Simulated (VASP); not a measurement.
# NaMgCr3O8 (Cm) in VASP: further runs

Aim: see how the results for NaMgCr3O8 move with the level of theory and the settings. Levels: PBE+U, PBE. Tasks: relaxation of the atoms, electric field gradients.

Program: VASP 6.6.1. These are calculated values, not measurements. Logs are shortened: lines on timing, memory, paths and dates and some standing lists are left out, and cuts for length are marked.

## Step 1: The cell of the first run

The structure is monoclinic, space group Cm (No. 8). Conventional cell: a = 8.852 Å, b = 5.653 Å, c = 6.581 Å, α = 90.00°, β = 90.49°, γ = 90.00°. Cr (site symmetry m) has 4 O at 1.62 to 1.84 Å within 2.2 Å. Cr (site symmetry m) has 6 O at 2.00 to 2.05 Å within 2.7 Å. Within 2.3 Å of Cr (site symmetry m) lie 4 O at 1.70 to 1.81 Å. Mg (site symmetry m) has 4 O at 2.00 to 2.04 Å and 1 Cr at 2.78 Å within 2.8 Å. Within 3.1 Å of Na (site symmetry m) lie 6 O at 2.34 to 2.46 Å. Within 2.2 Å of O (site symmetry m) lie 1 Cr at 1.62 Å. O (site symmetry m) has 1 Cr at 1.70 Å and 1 Mg at 2.00 Å within 2.3 Å. O (site symmetry m) has 2 Cr at 1.81 to 2.04 Å and 1 Mg at 2.01 Å within 2.4 Å.

## Step 2: Relaxation of the atoms, PBE+U, collinear spin, ferromagnetic start

The input, INCAR:

```
SYSTEM = NaMgCr3O8
PREC     = Accurate       ! precision mode
ENCUT    = 520            ! plane-wave cutoff, eV
EDIFF    = 1E-7           ! SCF threshold, eV
ISMEAR   = -1             ! smearing method
SIGMA    = 0.02           ! smearing width, eV
LREAL    = .False.        ! projectors in reciprocal space
LASPH    = .True.         ! aspherical terms in the spheres
NELM     = 150            ! most SCF steps
ALGO     = Normal         ! electronic algorithm
ISIF     = 2              ! what is computed and relaxed
LWAVE    = .False.        ! write WAVECAR
LCHARG   = .False.        ! write CHGCAR
ISPIN    = 2              ! spin polarisation
MAGMOM   = 1.7 1.7 1.7 0 0 0 0 0 0 0 0 0 0 ! initial moments
LORBIT   = 11             ! projections on sites
LMAXMIX  = 4              ! l up to which the mixer works
LDAU     = .True.         ! DFT+U
LDAUTYPE = 2            
LDAUL    = 2 -1 -1 -1     ! shell
LDAUU    = 3.7 0 0 0      ! U, eV
LDAUJ    = 0 0 0 0      
LDAUPRINT= 1            
GGA      = PE             ! functional
IBRION   = 2              ! ionic algorithm
NSW      = 60             ! ionic steps
EDIFFG   = -0.03          ! ionic threshold
KPAR     = 8
```

The input, KPOINTS:

```
regular mesh
0
Gamma
  4 4 3
  0 0 0
```

The input, POSCAR:

```
NaMgCr3O8
1.0
    4.4259774156     -2.8262811994      0.0000000000
    4.4259774156      2.8262811994      0.0000000000
   -0.0562777764      0.0000000000      6.5811330435
Cr Mg Na O
3 1 1 8
Direct
    0.3494410000      0.3494410000      0.7283610000
    0.0021220000      0.0021220000      0.5020890000
    0.6410530000      0.6410530000      0.2627430000
    0.6630240000      0.6630240000      0.7408180000
    0.0044500000      0.0044500000      0.0097150000
    0.2727410000      0.2727410000      0.9514090000
    0.7275120000      0.7275120000      0.0333120000
    0.7726870000      0.7726870000      0.4745400000
    0.2272940000      0.2272940000      0.5313490000
    0.7757430000      0.2823040000      0.2902080000
    0.7287050000      0.2529250000      0.7176230000
    0.2529250000      0.7287050000      0.7176230000
    0.2823040000      0.7757430000      0.2902080000
```

Potentials or basis: VASP PAW PBE potentials, release 64 (Cr_pv, Mg, Na_pv, O).

On the command line:

```
> cat potpaw_PBE.64/Cr_pv/POTCAR potpaw_PBE.64/Mg/POTCAR potpaw_PBE.64/Na_pv/POTCAR potpaw_PBE.64/O/POTCAR > POTCAR
> mpirun -np 8 vasp_std > vasp.out
```

OUTCAR:

```text
SYSTEM = NaMgCr3O8
   PREC = Accurate
   ENCUT = 520
   EDIFF = 1E-7
   ISMEAR = -1
   LREAL = .False.
   LASPH = .True.
   NELM = 150
   ISIF = 2
   ISPIN = 2
   LORBIT = 11
   GGA = PE
   IBRION = 2
   NSW = 60
   EDIFFG = -0.03

 ion  position               nearest neighbor table
   1  0.349  0.349  0.728-   6 1.62   9 1.68  11 1.84  12 1.84   4 2.78   4 3.27   4 3.27
   2  0.002  0.002  0.502-   9 2.00  10 2.01  13 2.01   8 2.04  12 2.05  11 2.05   4 3.40
   3  0.641  0.641  0.263-   7 1.70  10 1.72  13 1.72   8 1.81   4 3.15
   4  0.663  0.663  0.741-   7 2.00   8 2.01  11 2.04  12 2.04   1 2.78   3 3.15   1 3.27   1 3.27
                             2 3.40
   5  0.004  0.004  0.010-  10 2.34  13 2.34
   6  0.273  0.273  0.951-   1 1.62
   7  0.728  0.728  0.033-   3 1.70   4 2.00
   8  0.773  0.773  0.475-   3 1.81   4 2.01   2 2.04
   9  0.227  0.227  0.531-   1 1.68   2 2.00
  10  0.776  0.282  0.290-   3 1.72   2 2.01   5 2.34
  11  0.729  0.253  0.718-   1 1.84   4 2.04   2 2.05
  12  0.253  0.729  0.718-   1 1.84   4 2.04   2 2.05
  13  0.282  0.776  0.290-   3 1.72   2 2.01   5 2.34

  LATTYP: Found a base centered monoclinic cell.
 ALAT       =     8.8519548312
 B/A-ratio  =     0.6385665660
 C/A-ratio  =     0.7434938148
 COS(beta)  =    -0.0085510684

  Lattice vectors:

 A1 = (   4.4259774156,  -2.8262811994,   0.0000000000)
 A2 = (   4.4259774156,   2.8262811994,   0.0000000000)
 A3 = (  -0.0562777764,   0.0000000000,   6.5811330435)

Analysis of symmetry for initial positions (statically):
=====================================================================
 Subroutine PRICEL returns:
 Original cell was already a primitive cell.

 Routine SETGRP: Setting up the symmetry group for a
 base centered monoclinic supercell.

 Subroutine GETGRP returns: Found  2 space group operations
 (whereof  2 operations were pure point group operations)
 out of a pool of  4 trial point group operations.

The static configuration has the point symmetry C_1h.

Analysis of symmetry for dynamics (positions and initial velocities):
=====================================================================
 Subroutine PRICEL returns:
 Original cell was already a primitive cell.

 Routine SETGRP: Setting up the symmetry group for a
 base centered monoclinic supercell.

 Subroutine GETGRP returns: Found  2 space group operations
 (whereof  2 operations were pure point group operations)
 out of a pool of  4 trial point group operations.

The dynamic configuration has the point symmetry C_1h.

Analysis of structural, dynamic, and magnetic symmetry:
=====================================================================
 Subroutine PRICEL returns:
 Original cell was already a primitive cell.

 Routine SETGRP: Setting up the symmetry group for a
 base centered monoclinic supercell.

 Subroutine GETGRP returns: Found  2 space group operations
 (whereof  2 operations were pure point group operations)
 out of a pool of  4 trial point group operations.

The overall configuration has the point symmetry C_1h.

 Subroutine INISYM returns: Found  2 space group operations
 (whereof  2 operations are pure point group operations),
 and found     1 'primitive' translations

----------------------------------------------------------------------------------------

                                     Primitive cell

  volume of cell :     164.6475

  direct lattice vectors                    reciprocal lattice vectors
     4.425977416 -2.826281199  0.000000000     0.112969397 -0.176910917  0.000966044
     4.425977416  2.826281199  0.000000000     0.112969397  0.176910917  0.000966044
    -0.056277776  0.000000000  6.581133044     0.000000000  0.000000000  0.151949519

  length of vectors
     5.251394244  5.251394244  6.581373665     0.209905909  0.209905909  0.151949519

  position of ions in fractional coordinates (direct lattice)
     0.349441000  0.349441000  0.728361000
     0.002122000  0.002122000  0.502089000
     0.641053000  0.641053000  0.262743000
     0.663024000  0.663024000  0.740818000
[... 57 lines left out ...]
  0.250000  0.250000 -0.000000      2.000000
  0.500000  0.250000 -0.000000      4.000000
 -0.250000  0.250000  0.000000      2.000000
[... 9 lines left out ...]
 -0.250000  0.500000  0.333333      4.000000
 -0.250000 -0.250000  0.333333      2.000000
   k-points           NKPTS =     17   k-points in BZ     NKDIM =     17   number of bands    NBANDS=     58
   number of dos      NEDOS =    301   number of ions     NIONS =     13
   total plane-waves  NPLWV =  80000
   dimension x,y,z NGX =    40 NGY =   40 NGZ =   50
   dimension x,y,z NGXF=    80 NGYF=   80 NGZF=  100
   ions per type =               3   1   1   8
   NGX,Y,Z   is equivalent  to a cutoff of  12.66, 12.66, 12.63 a.u.
   NGXF,Y,Z  is equivalent  to a cutoff of  25.33, 25.33, 25.26 a.u.
 SYSTEM =  NaMgCr3O8
   PREC   = accura    normal or accurate (medium, high low for compatibility)
   ISTART =      0    job   : 0-new  1-cont  2-samecut
   ICHARG =      2    charge: 1-file 2-atom 10-const
   ISPIN  =      2    spin polarized calculation?
   LNONCOLLINEAR =      F non collinear calculations
   LSORBIT =      F    spin-orbit coupling
   LASPH  =      T    aspherical Exc in radial PAW
   ENCUT  =  520.0 eV  38.22 Ry    6.18 a.u.   9.76  9.76 12.24*2*pi/ulx,y,z
   NELM   =    150;   NELMIN=  2; NELMDL= -5     # of ELM steps
   EDIFF  = 0.1E-06   stopping-criterion for ELM
   LREAL  =      F    real-space projection
   EDIFFG = -.3E-01   stopping-criterion for IOM
   NSW    =     60    number of steps for IOM
   IBRION =      2    ionic relax: 0-MD 1-quasi-New 2-CG
   NFREE  =      1    steps in history (QN), initial steepest desc. (CG)
   ISIF   =      2    stress and relaxation
   ISYM   =      2    0-nonsym 1-usesym 2-fastsym
   POTIM  = 0.5000    time-step for ionic-motion
   TEBEG  =    0.0;   TEEND  =   0.0 temperature during run
   PSTRESS=    0.0 pullay stress
   NELECT =      93.0000    total number of electrons
   NUPDOWN=      -1.0000    fix difference up-down
   EMIN   =  10.00;   EMAX   =-10.00  energy-range for DOS
   EFERMI =   0.00;   METHOD = LEGACY
   ISMEAR =    -1;   SIGMA  =   0.02  broadening in eV -4-tet -1-fermi 0-gaus
   EFERMI_NEDOS =   21; number of points for ismear=-14 and -15
   IALGO  =     38    algorithm
   IMIX   =      4    mixing-type and parameters
     AMIX     =   0.40;   BMIX     =  1.00
     AMIX_MAG =   1.60;   BMIX_MAG =  1.00
  volume/ion in A,a.u.               =      12.67        85.47
  Fermi-wavevector in a.u.,A,eV,Ry     =   1.353269  2.557307 24.916845  1.831336
  Thomas-Fermi vector in A             =   2.480538
   LORBIT       =     11    0 simple, 1 ext, 2 COOP (PROOUT), +10 PAW based schemes
 LDA+U is selected, type is set to LDAUTYPE =  2
   angular momentum for each species LDAUL =     2   -1   -1   -1
   U (eV)           for each species LDAUU =   3.7  0.0  0.0  0.0
   J (eV)           for each species LDAUJ =   0.0  0.0  0.0  0.0
   GGA     = PE    functional components
   LHFCALC =     F    Hartree Fock is set to
   AEXX    =    0.0000 exact exchange contribution
   IVDW    =     0    specifies the selected vdW correction
   LEPSILON=     F    determine dielectric tensor
   LRPA    =     F    only Hartree local field effects (RPA)
 conjugate gradient relaxation of ions
 spin polarized calculation
  energy-cutoff  :      520.00
  volume of cell :      164.65
 maximum number of plane-waves:      4452
   NGX = 19   NGY = 19   NGZ = 25

--------------------------------------- Ionic step        1  -------------------------------------------

 number of electron      93.0000003 magnetization       5.0000055

 Free energy of the ion-electron system (eV)
  ---------------------------------------------------
  ext. energy  EPLUGINS =         0.00000000
  ---------------------------------------------------
  free energy    TOTEN  =       -86.24763144 eV

  energy without entropy =      -86.24763144  energy(sigma->0) =      -86.24763144

------------------------ aborting loop because EDIFF is reached ----------------------------------------

  FORCE on cell =-STRESS in cart. coord.  units (eV):
  Direction    XX          YY          ZZ          XY          YZ          ZX
  --------------------------------------------------------------------------------------
  -------------------------------------------------------------------------------------
  Total       -0.8521172     -0.6872952     -1.3593926      0.0000000      0.0000000      0.2336007
  in kB       -8.2919118     -6.6880367    -13.2281846      0.0000000      0.0000000      2.2731577
  external PRESSURE =      -9.4027110 kB  Pullay stress =       0.0000000 kB
[... 415 lines left out ...]
--------------------------------------- Ionic step        8  -------------------------------------------

 number of electron      93.0000007 magnetization       5.0000001

 Free energy of the ion-electron system (eV)
  ---------------------------------------------------
  ext. energy  EPLUGINS =         0.00000000
  ---------------------------------------------------
  free energy    TOTEN  =       -86.25239697 eV

  energy without entropy =      -86.25239697  energy(sigma->0) =      -86.25239697

 E-fermi :   2.7617     XC(G=0):  -9.8282

 val. band max:        2.2813368454   @ k =   0.0000   0.0000   0.3333
 cond. band min:       3.1877466864   @ k =   0.0000   0.0000   0.3333
 fundamental gap:      0.9064098411
 Fermi energy:         2.7616720312

 spin component 1

 k-point     1 :       0.0000    0.0000    0.0000
  band No.  band energies     occupation
      1     -42.8363      1.00000
      2     -42.6817      1.00000
      3     -42.5536      1.00000
      4     -42.4312      1.00000
      5     -42.3939      1.00000
      6     -42.3500      1.00000
[... 1026 lines left out ...]
     57       5.2552      0.00000
     58       5.9671      0.00000
 Fermi energy:         2.7616720312

 spin component 2

 k-point     1 :       0.0000    0.0000    0.0000
  band No.  band energies     occupation
      1     -42.1027      1.00000
      2     -41.9217      1.00000
      3     -41.1372      1.00000
      4     -40.9833      1.00000
      5     -40.9060      1.00000
      6     -40.8126      1.00000
[... 1066 lines left out ...]
  FREE ENERGIE OF THE ION-ELECTRON SYSTEM (eV)
  ---------------------------------------------------
  free  energy   TOTEN  =       -86.2523969715 eV

  energy  without entropy=      -86.2523969715  energy(sigma->0) =      -86.25239697

 reached required accuracy - stopping structural energy minimisation

 total charge

# of ion       s       p       d       tot
------------------------------------------
    1        0.486   6.586   4.347  11.418
    2        0.271   6.295   3.879  10.445
    3        0.485   6.554   4.230  11.268
    4        0.145   0.156   0.066   0.367
    5        0.046   5.989   0.000   6.035
    6        1.603   3.353   0.000   4.956
    7        1.575   3.443   0.000   5.018
    8        1.559   3.479   0.000   5.038
    9        1.588   3.409   0.000   4.998
   10        1.576   3.428   0.000   5.004
   11        1.559   3.477   0.000   5.037
   12        1.559   3.477   0.000   5.037
   13        1.576   3.428   0.000   5.004
--------------------------------------------------
tot         14.029  53.074  12.521  79.624

 magnetization (x)

# of ion       s       p       d       tot
------------------------------------------
    1        0.013   0.017   1.182   1.212
    2        0.025   0.027   2.907   2.960
    3        0.005   0.008   1.115   1.128
    4        0.005   0.000   0.001   0.006
    5        0.001  -0.000   0.000   0.000
    6       -0.001  -0.110   0.000  -0.111
    7       -0.001  -0.047   0.000  -0.048
    8       -0.002  -0.001   0.000  -0.003
    9       -0.003  -0.110   0.000  -0.113
   10       -0.002  -0.069   0.000  -0.071
   11       -0.001  -0.009   0.000  -0.009
   12       -0.001  -0.009   0.000  -0.009
   13       -0.002  -0.069   0.000  -0.071
--------------------------------------------------
tot          0.036  -0.371   5.205   4.870
```

It took 12 min on 8 MPI ranks of Intel Xeon Platinum 8259CL at 2.50GHz (Skylake/Cascade Lake), shared host; peak memory 0.53 GiB.

Results:

| Quantity | Value |
| --- | --- |
| Free energy | -86.2524 eV |
| Energy gained by relaxing | 0.4 meV/atom |
| Ionic steps | 8 |
| Pressure after relaxing | -0.3 GPa |
| Largest force after relaxing | 0.022 eV/Å |
| Band gap on the k mesh | 0.91 eV |
| Net moment | 5.00 μB per cell |
| Site moments | Cr +1.21, +2.96, +1.13; Mg +0.01; Na +0.00; O -0.11, -0.05, -0.00, -0.07, -0.01 (each value once) μB |
| Valence electrons inside the program's atomic spheres | Cr 11.42, 10.45, 11.27; Mg 0.37; Na 6.04; O 4.96, 5.02, 5.04, 5.00 (each value once) |

Forces in eV/Å, atoms in the order of the input:
```
Cr  -0.019  0.000 -0.008
Cr   0.001  0.000  0.002
Cr  -0.002  0.000 -0.020
Mg  -0.009  0.000 -0.004
Na  -0.007  0.000 -0.001
O    0.004  0.000  0.022
O    0.001  0.000 -0.006
O    0.010  0.000  0.011
O   -0.016  0.000  0.013
O    0.017 -0.003  0.001
O    0.001 -0.010 -0.006
O    0.001  0.010 -0.006
O    0.017  0.003  0.001
```

Step by step:
| step | energy change (eV) | largest force (eV/Å) | pressure (GPa) |
| --- | --- | --- | --- |
| 1 | 0.0000 | 0.3945 | -0.94 |
| 2 | 0.0090 | 1.0752 | 0.21 |
| 3 | -0.0036 | 0.1791 | -0.55 |
| 4 | -0.0036 | 0.2615 | -0.26 |
| 5 | -0.0044 | 0.0792 | -0.41 |
| 6 | -0.0046 | 0.0864 | -0.34 |
| 7 | -0.0046 | 0.0388 | -0.36 |
| 8 | -0.0048 | 0.0224 | -0.34 |

Final structure:
```
CELL_PARAMETERS angstrom
4.42598 -2.82628 0.00000
4.42598 2.82628 0.00000
-0.05628 0.00000 6.58113
ATOMIC_POSITIONS crystal
Cr 0.34936 0.34936 0.72858
Cr 0.00195 0.00195 0.50207
Cr 0.64115 0.64115 0.26248
Mg 0.66253 0.66253 0.74064
Na 0.00431 0.00431 0.00971
O 0.27321 0.27321 0.95037
O 0.72732 0.72732 0.03377
O 0.77232 0.77232 0.47435
O 0.22753 0.22753 0.53265
O 0.77593 0.28338 0.29023
O 0.72796 0.25307 0.71746
O 0.25307 0.72796 0.71746
O 0.28338 0.77593 0.29023
```

Eigenvalues of the final occupation matrices:
| site | spin | trace | eigenvalues |
| --- | --- | --- | --- |
| site 1 d | 1 | 2.79 | 0.41 0.41 0.46 0.54 0.96 |
| site 1 d | 2 | 1.61 | 0.16 0.25 0.34 0.39 0.48 |
| site 2 d | 1 | 3.41 | 0.28 0.31 0.93 0.94 0.94 |
| site 2 d | 2 | 0.50 | 0.04 0.04 0.04 0.18 0.19 |
| site 3 d | 1 | 2.70 | 0.37 0.43 0.46 0.48 0.96 |
| site 3 d | 2 | 1.58 | 0.19 0.24 0.35 0.40 0.40 |

Caveat: an odd mesh through Γ misses points on the zone boundary, where band edges can lie; only a ferromagnetic start was run, and an antiferromagnetic order may lie lower in energy. The state reached can hang on the start; a lower one may exist.

[end of part 1 of 2]
